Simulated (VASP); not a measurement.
# ZrTi2 (P6/mmm) in VASP: single point with PBEsol

Aim: the single point of ZrTi2 with PBEsol.

Program: VASP 6.6.1. These are calculated values, not measurements. Logs are shortened: lines on timing, memory, paths and dates and some standing lists are left out, and cuts for length are marked.

## 1. The cell of the first run

It takes space group P6/mmm (No. 191, hexagonal). Conventional cell: a = 4.724 Å, b = 4.724 Å, c = 3.003 Å, α = 90.00°, β = 90.00°, γ = 120.00°. Zr (site symmetry 6/mmm) has 2 Zr at 3.00 Å and 12 Ti at 3.11 Å within 4.0 Å. Ti (site symmetry -6m2) has 5 Ti at 2.73 to 3.00 Å and 6 Zr at 3.11 Å within 3.6 Å.

## 2. Single point, PBEsol

INCAR

```
ALGO     = Normal         # electronic algorithm
EDIFF    = 1E-6           # SCF threshold, eV
ENCUT    = 500            # plane-wave cutoff, eV
GGA      = PS             # functional
GGA_COMPAT= False        
ISIF     = 2              # what is computed and relaxed
ISMEAR   = -1             # smearing method
LASPH    = True           # aspherical terms in the spheres
LCHARG   = False          # write CHGCAR
LREAL    = False          # projectors in reciprocal space
LWAVE    = False          # write WAVECAR
NBANDS   = 25             # bands
NELM     = 120            # most SCF steps
PREC     = Accurate       # precision mode
SIGMA    = 0.1            # smearing width, eV
```

KPOINTS

```
k-points
0
Gamma
  5 5 6
```

POSCAR

```
ZrTi2
1.0
    4.7244142800      0.0000000000      0.0000000000
   -2.3622071400      4.0914627900      0.0000000000
    0.0000000000      0.0000000000      3.0034453200
Zr Ti
1 2
Direct
    0.0000000000      0.0000000000      0.0000000000
    0.6666666667      0.3333333333      0.5000000000
    0.3333333333      0.6666666667      0.5000000000
```

Potentials or basis: VASP PAW PBE potentials, release 64 (Zr_sv, Ti_sv).

Started as:

```sh
cat potpaw_PBE.64/Zr_sv/POTCAR potpaw_PBE.64/Ti_sv/POTCAR > POTCAR
mpirun -np 1 vasp_std > vasp.out
```

OUTCAR:

```text
EDIFF = 1E-6
   ENCUT = 500
   GGA = PS
   ISIF = 2
   ISMEAR = -1
   LASPH = True
   LREAL = False
   NELM = 120
   PREC = Accurate

 ion  position               nearest neighbor table
   1  0.000  0.000  0.000-   2 3.11   3 3.11   2 3.11   3 3.11   2 3.11   2 3.11   3 3.11   3 3.11
                             2 3.11   2 3.11   3 3.11   3 3.11
   2  0.667  0.333  0.500-   3 2.73   3 2.73   3 2.73   1 3.11   1 3.11   1 3.11   1 3.11   1 3.11
                             1 3.11
   3  0.333  0.667  0.500-   2 2.73   2 2.73   2 2.73   1 3.11   1 3.11   1 3.11   1 3.11   1 3.11
                             1 3.11

  LATTYP: Found a hexagonal cell.
 ALAT       =     4.7244142800
 C/A-ratio  =     0.6357286093

  Lattice vectors:

 A1 = (   4.7244142800,   0.0000000000,   0.0000000000)
 A2 = (  -2.3622071400,   4.0914627900,   0.0000000000)
 A3 = (   0.0000000000,   0.0000000000,   3.0034453200)

Analysis of symmetry for initial positions (statically):
=====================================================================
 Subroutine PRICEL returns:
 Original cell was already a primitive cell.

 Routine SETGRP: Setting up the symmetry group for a
 hexagonal supercell.

 Subroutine GETGRP returns: Found 24 space group operations
 (whereof 24 operations were pure point group operations)
 out of a pool of 24 trial point group operations.

The static configuration has the point symmetry D_6h.

Analysis of symmetry for dynamics (positions and initial velocities):
=====================================================================
 Subroutine PRICEL returns:
 Original cell was already a primitive cell.

 Routine SETGRP: Setting up the symmetry group for a
 hexagonal supercell.

 Subroutine GETGRP returns: Found 24 space group operations
 (whereof 24 operations were pure point group operations)
 out of a pool of 24 trial point group operations.

The dynamic configuration has the point symmetry D_6h.

 Subroutine INISYM returns: Found 24 space group operations
 (whereof 24 operations are pure point group operations),
 and found     1 'primitive' translations

----------------------------------------------------------------------------------------

                                     Primitive cell

  volume of cell :      58.0559

  direct lattice vectors                    reciprocal lattice vectors
     4.724414280  0.000000000  0.000000000     0.211666450  0.122205682  0.000000000
    -2.362207140  4.091462790  0.000000000     0.000000000  0.244411364  0.000000000
     0.000000000  0.000000000  3.003445320     0.000000000  0.000000000  0.332950959

  length of vectors
     4.724414280  4.724414285  3.003445320     0.244411364  0.244411364  0.332950959

  position of ions in fractional coordinates (direct lattice)
     0.000000000  0.000000000  0.000000000
     0.666666667  0.333333333  0.500000000
     0.333333333  0.666666667  0.500000000

  ion indices of the primitive-cell ions
   primitive index   ion index
                 1           1
                 2           2
                 3           3

----------------------------------------------------------------------------------------

 KPOINTS: k-points

Automatic generation of k-mesh.
 Grid dimensions read from file:
 generate k-points for:    5    5    6

 Generating k-lattice:

  Cartesian coordinates                     Fractional coordinates (reciprocal lattice)
     0.042333290  0.024441136  0.000000000     0.200000000  0.000000000  0.000000000
     0.000000000  0.048882273  0.000000000     0.000000000  0.200000000  0.000000000
     0.000000000  0.000000000  0.055491827     0.000000000  0.000000000  0.166666667

  Length of vectors
     0.048882273  0.048882273  0.055491827

  Shift w.r.t. Gamma in fractional coordinates (k-lattice)
     0.000000000  0.000000000  0.000000000

 Subroutine IBZKPT returns following result:
 ===========================================

 Found     20 irreducible k-points:

 Following reciprocal coordinates:
            Coordinates               Weight
  0.000000  0.000000  0.000000      1.000000
  0.200000 -0.000000  0.000000      6.000000
  0.400000  0.000000  0.000000      6.000000
  0.200000  0.200000  0.000000      6.000000
  0.400000  0.200000  0.000000      6.000000
  0.000000  0.000000  0.166667      2.000000
[... 12 lines left out ...]
  0.200000  0.200000  0.500000      6.000000
  0.400000  0.200000  0.500000      6.000000
   k-points           NKPTS =     20   k-points in BZ     NKDIM =     20   number of bands    NBANDS=     25
   number of dos      NEDOS =    301   number of ions     NIONS =      3
   total plane-waves  NPLWV =  31104
   dimension x,y,z NGX =    36 NGY =   36 NGZ =   24
   dimension x,y,z NGXF=    72 NGYF=   72 NGZF=   48
   ions per type =               1   2
   NGX,Y,Z   is equivalent  to a cutoff of  12.67, 12.67, 13.28 a.u.
   NGXF,Y,Z  is equivalent  to a cutoff of  25.34, 25.34, 26.57 a.u.
 SYSTEM =  unknown system
   PREC   = accura    normal or accurate (medium, high low for compatibility)
   ISTART =      0    job   : 0-new  1-cont  2-samecut
   ICHARG =      2    charge: 1-file 2-atom 10-const
   ISPIN  =      1    spin polarized calculation?
   LNONCOLLINEAR =      F non collinear calculations
   LSORBIT =      F    spin-orbit coupling
   LASPH  =      T    aspherical Exc in radial PAW
   ENCUT  =  500.0 eV  36.75 Ry    6.06 a.u.   8.61  8.61  5.48*2*pi/ulx,y,z
   NELM   =    120;   NELMIN=  2; NELMDL= -5     # of ELM steps
   EDIFF  = 0.1E-05   stopping-criterion for ELM
   LREAL  =      F    real-space projection
   EDIFFG = 0.1E-04   stopping-criterion for IOM
   NSW    =      0    number of steps for IOM
   IBRION =     -1    ionic relax: 0-MD 1-quasi-New 2-CG
   NFREE  =      0    steps in history (QN), initial steepest desc. (CG)
   ISIF   =      2    stress and relaxation
   ISYM   =      2    0-nonsym 1-usesym 2-fastsym
   POTIM  = 0.5000    time-step for ionic-motion
   TEBEG  =    0.0;   TEEND  =   0.0 temperature during run
   PSTRESS=    0.0 pullay stress
   NELECT =      36.0000    total number of electrons
   NUPDOWN=      -1.0000    fix difference up-down
   EMIN   =  10.00;   EMAX   =-10.00  energy-range for DOS
   EFERMI =   0.00;   METHOD = LEGACY
   ISMEAR =    -1;   SIGMA  =   0.10  broadening in eV -4-tet -1-fermi 0-gaus
   EFERMI_NEDOS =   21; number of points for ismear=-14 and -15
   IALGO  =     38    algorithm
   IMIX   =      4    mixing-type and parameters
     AMIX     =   0.40;   BMIX     =  1.00
     AMIX_MAG =   1.60;   BMIX_MAG =  1.00
  volume/ion in A,a.u.               =      19.35       130.59
  Fermi-wavevector in a.u.,A,eV,Ry     =   1.396026  2.638107 26.516246  1.948889
  Thomas-Fermi vector in A             =   2.519421
   LORBIT       =      0    0 simple, 1 ext, 2 COOP (PROOUT), +10 PAW based schemes
   GGA     = PS    functional components
   LHFCALC =     F    Hartree Fock is set to
   AEXX    =    0.0000 exact exchange contribution
   IVDW    =     0    specifies the selected vdW correction
   LEPSILON=     F    determine dielectric tensor
   LRPA    =     F    only Hartree local field effects (RPA)
 non-spin polarized calculation
  energy-cutoff  :      500.00
  volume of cell :       58.06
 maximum number of plane-waves:      1493
 NGX is ok and might be reduce to    36
   NGX = 17   NGY = 17   NGZ = 11

 number of electron      36.0000002 magnetization

 Free energy of the ion-electron system (eV)
  ---------------------------------------------------
  ext. energy  EPLUGINS =         0.00000000
  ---------------------------------------------------
  free energy    TOTEN  =       -25.70404550 eV

  energy without entropy =      -25.58859753  energy(sigma->0) =      -25.64632152

 E-fermi :   8.3907     XC(G=0): -11.4540

 val. band max:        8.3699073099   @ k =   0.4000   0.0000   0.0000
 cond. band min:       8.4013912515   @ k =   0.4000   0.2000   0.1667
 fundamental gap:      0.0314839415
 Fermi energy:         8.3906914686

 k-point     1 :       0.0000    0.0000    0.0000
  band No.  band energies     occupation
      1     -48.1413      2.00000
      2     -48.0130      2.00000
      3     -40.0771      2.00000
      4     -24.6380      2.00000
      5     -24.6380      2.00000
      6     -24.3714      2.00000
[... 17 lines left out ...]
     24       9.8923      0.00000
     25      10.3583      0.00000

 k-point     2 :       0.2000   -0.0000    0.0000
  band No.  band energies     occupation
      1     -48.1306      2.00000
      2     -48.0238      2.00000
      3     -40.0774      2.00000
      4     -24.6549      2.00000
      5     -24.6127      2.00000
      6     -24.3632      2.00000
[... 17 lines left out ...]
     24      10.1804      0.00000
     25      10.7815      0.00000

 k-point     3 :       0.4000    0.0000    0.0000
  band No.  band energies     occupation
      1     -48.1056      2.00000
      2     -48.0489      2.00000
      3     -40.0780      2.00000
      4     -24.6798      2.00000
      5     -24.5526      2.00000
      6     -24.3442      2.00000
[... 17 lines left out ...]
     24      10.6160      0.00000
     25      11.0636      0.00000

 k-point     4 :       0.2000    0.2000    0.0000
  band No.  band energies     occupation
      1     -48.1118      2.00000
      2     -48.0427      2.00000
      3     -40.0779      2.00000
      4     -24.6769      2.00000
      5     -24.5602      2.00000
      6     -24.3489      2.00000
[... 17 lines left out ...]
     24      10.7192      0.00000
     25      10.7659      0.00000

 k-point     5 :       0.4000    0.2000    0.0000
  band No.  band energies     occupation
      1     -48.0905      2.00000
      2     -48.0641      2.00000
      3     -40.0781      2.00000
      4     -24.6897      2.00000
      5     -24.4968      2.00000
      6     -24.3751      2.00000
[... 17 lines left out ...]
     24      10.1137      0.00000
     25      11.3210      0.00000

 k-point     6 :       0.0000    0.0000    0.1667
  band No.  band energies     occupation
      1     -48.1340      2.00000
      2     -48.0064      2.00000
      3     -40.0529      2.00000
      4     -24.6294      2.00000
      5     -24.6294      2.00000
      6     -24.4407      2.00000
[... 17 lines left out ...]
     24      10.1445      0.00000
     25      10.7684      0.00000
[... 281 lines left out ...]
 k-point    17 :       0.2000   -0.0000    0.5000
  band No.  band energies     occupation
      1     -48.1015      2.00000
      2     -47.9970      2.00000
      3     -39.9790      2.00000
      4     -24.6363      2.00000
      5     -24.6167      2.00000
      6     -24.5769      2.00000
[... 17 lines left out ...]
     24      11.8703      0.00000
     25      12.0395      0.00000

 k-point    18 :       0.4000    0.0000    0.5000
  band No.  band energies     occupation
      1     -48.0771      2.00000
      2     -48.0216      2.00000
      3     -39.9787      2.00000
      4     -24.6370      2.00000
      5     -24.6153      2.00000
      6     -24.5554      2.00000
[... 17 lines left out ...]
     24      11.0025      0.00000
     25      11.4694      0.00000

 k-point    19 :       0.2000    0.2000    0.5000
  band No.  band energies     occupation
      1     -48.0832      2.00000
      2     -48.0155      2.00000
      3     -39.9787      2.00000
      4     -24.6416      2.00000
      5     -24.6202      2.00000
      6     -24.5497      2.00000
[... 17 lines left out ...]
     24      11.2092      0.00000
     25      11.6281      0.00000

 k-point    20 :       0.4000    0.2000    0.5000
  band No.  band energies     occupation
      1     -48.0623      2.00000
      2     -48.0365      2.00000
      3     -39.9785      2.00000
      4     -24.6580      2.00000
      5     -24.6004      2.00000
      6     -24.5716      2.00000
[... 17 lines left out ...]
     24      10.6710      0.00000
     25      11.6453      0.00000

------------------------ aborting loop because EDIFF is reached ----------------------------------------

  FORCE on cell =-STRESS in cart. coord.  units (eV):
  Direction    XX          YY          ZZ          XY          YZ          ZX
  --------------------------------------------------------------------------------------
  -------------------------------------------------------------------------------------
  Total       -1.5500452     -1.5500452     -1.2365436      0.0000000     -0.0000000      0.0000000
  in kB      -42.7768349    -42.7768350    -34.1250820      0.0000000     -0.0000000      0.0000000
  external PRESSURE =     -39.8929173 kB  Pullay stress =       0.0000000 kB

 VOLUME and BASIS-vectors are now :
 -----------------------------------------------------------------------------
  energy-cutoff  :      500.00
  volume of cell :       58.06
      direct lattice vectors                 reciprocal lattice vectors
     4.724414280  0.000000000  0.000000000     0.211666450  0.122205682  0.000000000
    -2.362207140  4.091462790  0.000000000     0.000000000  0.244411364  0.000000000
     0.000000000  0.000000000  3.003445320     0.000000000  0.000000000  0.332950959

 POSITION                                       TOTAL-FORCE (eV/Angst)
 -----------------------------------------------------------------------------------
      0.00000      0.00000      0.00000         0.000000      0.000000      0.000000
      2.36221      1.36382      1.50172        -0.000000     -0.000000      0.000000
     -0.00000      2.72764      1.50172         0.000000      0.000000     -0.000000
 -----------------------------------------------------------------------------------
    total drift:                                0.000000      0.000000     -0.000000

  FREE ENERGIE OF THE ION-ELECTRON SYSTEM (eV)
  ---------------------------------------------------
  free  energy   TOTEN  =       -25.7040455045 eV

  energy  without entropy=      -25.5885975320  energy(sigma->0) =      -25.64632152
```

Run time: 55 s. Hardware: 1 thread of Intel Xeon 8259CL, shared host; peak memory 0.19 GiB.

What came out:

| Quantity | Value |
| --- | --- |
| Free energy | -25.7040 eV |
| Pressure | -4.0 GPa |
| Band gap on the k mesh | zero (bands 18 and 19 overlap by 0.31 eV) |

Caveat: the cell stands under tension; the PAW data sets were made with another functional, which shifts forces and pressure a little.

The gap in the log of VASP goes by the Fermi energy; the results here count the filled bands.